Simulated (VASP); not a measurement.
# SrNi2As2 (I4/mmm) in VASP: single point with r2SCAN

Aim: the single point of SrNi2As2 with r2SCAN.

All numbers are computed with VASP 6.6.1; they aren't measurements. Logs are shortened: lines on timing, memory, paths and dates and some standing lists are left out, and cuts for length are marked.

### Step 1. The cell of the first run

It takes space group I4/mmm (No. 139, tetragonal). The conventional cell has a = 4.071 Å, b = 4.071 Å, c = 11.024 Å, α = 90.00°, β = 90.00°, γ = 90.00°. Within 4.3 Å of Sr (site symmetry 4/mmm) lie 10 As at 3.30 to 3.91 Å and 8 Ni at 3.43 Å and 4 Sr at 4.07 Å. Within 3.1 Å of Ni (site symmetry -4m2) lie 4 As at 2.34 Å and 4 Ni at 2.88 Å. Within 3.3 Å of As (site symmetry 4mm) lie 4 Ni at 2.34 Å and 1 As at 3.21 Å and 4 Sr at 3.30 Å.

### Step 2. Single point, r2SCAN

POSCAR reads:

```
SrNi2As2
1.0
   -2.0353675527      2.0353675527      5.5121659717
    2.0353675527     -2.0353675527      5.5121659717
    2.0353675527      2.0353675527     -5.5121659717
Sr Ni As
1 2 2
Direct
    0.0000000000      0.0000000000      0.0000000000
    0.7500000000      0.2500000000      0.5000000000
    0.2500000000      0.7500000000      0.5000000000
    0.6456687537      0.6456687537      0.0000000000
    0.3543312463      0.3543312463      0.0000000000
```

INCAR.step1 reads:

```
SYSTEM = SrNi2As2
ALGO = Normal
EDIFF = 1E-4
ENCUT = 520
GGA = PE
ISMEAR = 1
LASPH = .True.
LCHARG = .False.
LREAL = .False.
LWAVE = .True.
NBANDS = 28
NELM = 100
PREC = Accurate
SIGMA = 0.25
```

INCAR.step2 reads:

```
SYSTEM = SrNi2As2
ALGO = Normal
EDIFF = 1E-6
ENCUT = 520
ISIF = 2
ISMEAR = 1
ISTART = 1
LASPH = .True.
LCHARG = .False.
LMIXTAU = .True.
LREAL = .False.
LWAVE = .False.
METAGGA = R2SCAN
NBANDS = 28
NELM = 100
PREC = Accurate
SIGMA = 0.25
```

KPOINTS reads:

```
k-points
0
Gamma
  8 8 8
  0 0 0
```

Potentials or basis: VASP PAW PBE potentials, release 64 (Sr_sv, Ni, As).

Command:

```
$ cat potpaw_PBE.64/Sr_sv/POTCAR potpaw_PBE.64/Ni/POTCAR potpaw_PBE.64/As/POTCAR > POTCAR
$ cp INCAR.step1 INCAR
$ mpirun -np 1 vasp_std > vasp.out
$ cp INCAR.step2 INCAR
$ mpirun -np 1 vasp_std > vasp.out
```

OUTCAR:

```text
SYSTEM = SrNi2As2
   EDIFF = 1E-6
   ENCUT = 520
   ISIF = 2
   ISMEAR = 1
   ISTART = 1
   LASPH = .True.
   LREAL = .False.
   METAGGA = R2SCAN
   NELM = 100
   PREC = Accurate

 ion  position               nearest neighbor table
   1  0.000  0.000  0.000-   4 3.30   4 3.30   4 3.30   5 3.30   4 3.30   5 3.30   5 3.30   5 3.30
                             2 3.43   3 3.43   2 3.43   3 3.43   2 3.43   2 3.43   3 3.43   3 3.43
   2  0.750  0.250  0.500-   5 2.34   4 2.34   5 2.34   4 2.34   3 2.88   3 2.88   3 2.88   3 2.88
                             1 3.43   1 3.43   1 3.43   1 3.43
   3  0.250  0.750  0.500-   5 2.34   4 2.34   5 2.34   4 2.34   2 2.88   2 2.88   2 2.88   2 2.88
                             1 3.43   1 3.43   1 3.43   1 3.43
   4  0.646  0.646  0.000-   3 2.34   2 2.34   2 2.34   3 2.34   1 3.30   1 3.30   1 3.30   1 3.30
                             1 3.91
   5  0.354  0.354  0.000-   2 2.34   3 2.34   3 2.34   2 2.34   1 3.30   1 3.30   1 3.30   1 3.30
                             1 3.91

  LATTYP: Found a body centered tetragonal cell.
 ALAT       =     4.0707351054
 C/A-ratio  =     2.7081919255

  Lattice vectors:

 A1 = (  -2.0353675527,   2.0353675527,   5.5121659717)
 A2 = (   2.0353675527,  -2.0353675527,   5.5121659717)
 A3 = (   2.0353675527,   2.0353675527,  -5.5121659717)

Analysis of symmetry for initial positions (statically):
=====================================================================
 Subroutine PRICEL returns:
 Original cell was already a primitive cell.

 Routine SETGRP: Setting up the symmetry group for a
 body centered tetragonal supercell.

 Subroutine GETGRP returns: Found 16 space group operations
 (whereof 16 operations were pure point group operations)
 out of a pool of 16 trial point group operations.

The static configuration has the point symmetry D_4h.

Analysis of symmetry for dynamics (positions and initial velocities):
=====================================================================
 Subroutine PRICEL returns:
 Original cell was already a primitive cell.

 Routine SETGRP: Setting up the symmetry group for a
 body centered tetragonal supercell.

 Subroutine GETGRP returns: Found 16 space group operations
 (whereof 16 operations were pure point group operations)
 out of a pool of 16 trial point group operations.

The dynamic configuration has the point symmetry D_4h.

 Subroutine INISYM returns: Found 16 space group operations
 (whereof 16 operations are pure point group operations),
 and found     1 'primitive' translations

[... 102 lines left out ...]
   EDIFFG = 0.1E-04   stopping-criterion for IOM
   NSW    =      0    number of steps for IOM
   IBRION =     -1    ionic relax: 0-MD 1-quasi-New 2-CG
   NFREE  =      0    steps in history (QN), initial steepest desc. (CG)
   ISIF   =      2    stress and relaxation
   ISYM   =      2    0-nonsym 1-usesym 2-fastsym
   POTIM  = 0.5000    time-step for ionic-motion
   TEBEG  =    0.0;   TEEND  =   0.0 temperature during run
   PSTRESS=    0.0 pullay stress
   NELECT =      40.0000    total number of electrons
   NUPDOWN=      -1.0000    fix difference up-down
   EMIN   =  10.00;   EMAX   =-10.00  energy-range for DOS
   EFERMI =   0.00;   METHOD = LEGACY
   ISMEAR =     1;   SIGMA  =   0.25  broadening in eV -4-tet -1-fermi 0-gaus
   EFERMI_NEDOS =   21; number of points for ismear=-14 and -15
   IALGO  =     38    algorithm
   IMIX   =      4    mixing-type and parameters
     AMIX     =   0.40;   BMIX     =  1.00
     AMIX_MAG =   1.60;   BMIX_MAG =  1.00
  volume/ion in A,a.u.               =      18.27       123.28
  Fermi-wavevector in a.u.,A,eV,Ry     =   1.243194  2.349296 21.028224  1.545531
  Thomas-Fermi vector in A             =   2.377515
   LORBIT       =      0    0 simple, 1 ext, 2 COOP (PROOUT), +10 PAW based schemes
   METAGGA = R2SCAN    functional components
   LHFCALC =     F    Hartree Fock is set to
   AEXX    =    0.0000 exact exchange contribution
   IVDW    =     0    specifies the selected vdW correction
   LEPSILON=     F    determine dielectric tensor
   LRPA    =     F    only Hartree local field effects (RPA)
 non-spin polarized calculation
 Methfessel and Paxton  Order N= 1 SIGMA  =   0.25
  energy-cutoff  :      520.00
  volume of cell :       91.34
 maximum number of plane-waves:      2484
 NGX is ok and might be reduce to    48
   NGX = 23   NGY = 23   NGZ = 23

 number of electron      40.0000000 magnetization

 Free energy of the ion-electron system (eV)
  ---------------------------------------------------
  ext. energy  EPLUGINS =         0.00000000
  ---------------------------------------------------
  free energy    TOTEN  =       -72.11755257 eV

  energy without entropy =      -72.12472875  energy(sigma->0) =      -72.11994463

 E-fermi :   6.0290     XC(G=0): -11.3091

 val. band max:        6.0145293397   @ k =   0.3750   0.1250   0.0000
 cond. band min:       6.0292139775   @ k =   0.3750  -0.0000   0.0000
 fundamental gap:      0.0146846378
 Fermi energy:         6.0289834465

 k-point     1 :       0.0000    0.0000    0.0000
  band No.  band energies     occupation
      1     -30.7922      2.00000
      2     -12.2417      2.00000
      3     -12.1799      2.00000
      4     -12.1799      2.00000
      5      -7.3829      2.00000
      6      -5.0208      2.00000
[... 733 lines left out ...]
     27      11.9440      0.00000
     28      12.5901      0.00000

 [... further k-points ...]

------------------------ aborting loop because EDIFF is reached ----------------------------------------

  FORCE on cell =-STRESS in cart. coord.  units (eV):
  Direction    XX          YY          ZZ          XY          YZ          ZX
  --------------------------------------------------------------------------------------
  -------------------------------------------------------------------------------------
  Total        0.0809421      0.0809421      0.0186954      0.0000000      0.0000000      0.0000000
  in kB        1.4197663      1.4197663      0.3279264      0.0000000      0.0000000      0.0000000
  external PRESSURE =       1.0558196 kB  Pullay stress =       0.0000000 kB

 VOLUME and BASIS-vectors are now :
 -----------------------------------------------------------------------------
  energy-cutoff  :      520.00
  volume of cell :       91.34
      direct lattice vectors                 reciprocal lattice vectors
    -2.035367553  2.035367553  5.512165972     0.000000000  0.245655876  0.090708444
     2.035367553 -2.035367553  5.512165972     0.245655876  0.000000000  0.090708444
     2.035367553  2.035367553 -5.512165972     0.245655876  0.245655876  0.000000000

 POSITION                                       TOTAL-FORCE (eV/Angst)
 -----------------------------------------------------------------------------------
      0.00000      0.00000      0.00000        -0.000000     -0.000000      0.000000
      0.00000      2.03537      2.75608        -0.000000     -0.000000      0.000000
      2.03537      0.00000      2.75608        -0.000000     -0.000000      0.000000
      0.00000      0.00000      7.11807         0.000000      0.000000     -0.002598
      0.00000      0.00000      3.90627         0.000000      0.000000      0.002598
 -----------------------------------------------------------------------------------
    total drift:                                0.000000     -0.000000      0.000000

  FREE ENERGIE OF THE ION-ELECTRON SYSTEM (eV)
  ---------------------------------------------------
  free  energy   TOTEN  =       -72.1175525746 eV

  energy  without entropy=      -72.1247287463  energy(sigma->0) =      -72.11994463
```

Run time: 9.6 min. Hardware: 1 thread of Intel Xeon Platinum 8488C (Sapphire Rapids), shared host; peak memory 0.46 GiB.

What came out:

- Free energy: -72.1176 eV
- Pressure: 0.1 GPa
- Band gap on the k mesh: zero (bands 20 and 21 overlap by 1.93 eV)

Forces on the atoms (eV/Å):
```
Sr   0.000  0.000  0.000
Ni   0.000  0.000  0.000
Ni   0.000  0.000  0.000
As   0.000  0.000 -0.003
As   0.000  0.000  0.003
```

Caveat: so wide a smearing shifts energies and pressures; the PAW data sets were made with another functional, which shifts forces and pressure a little.
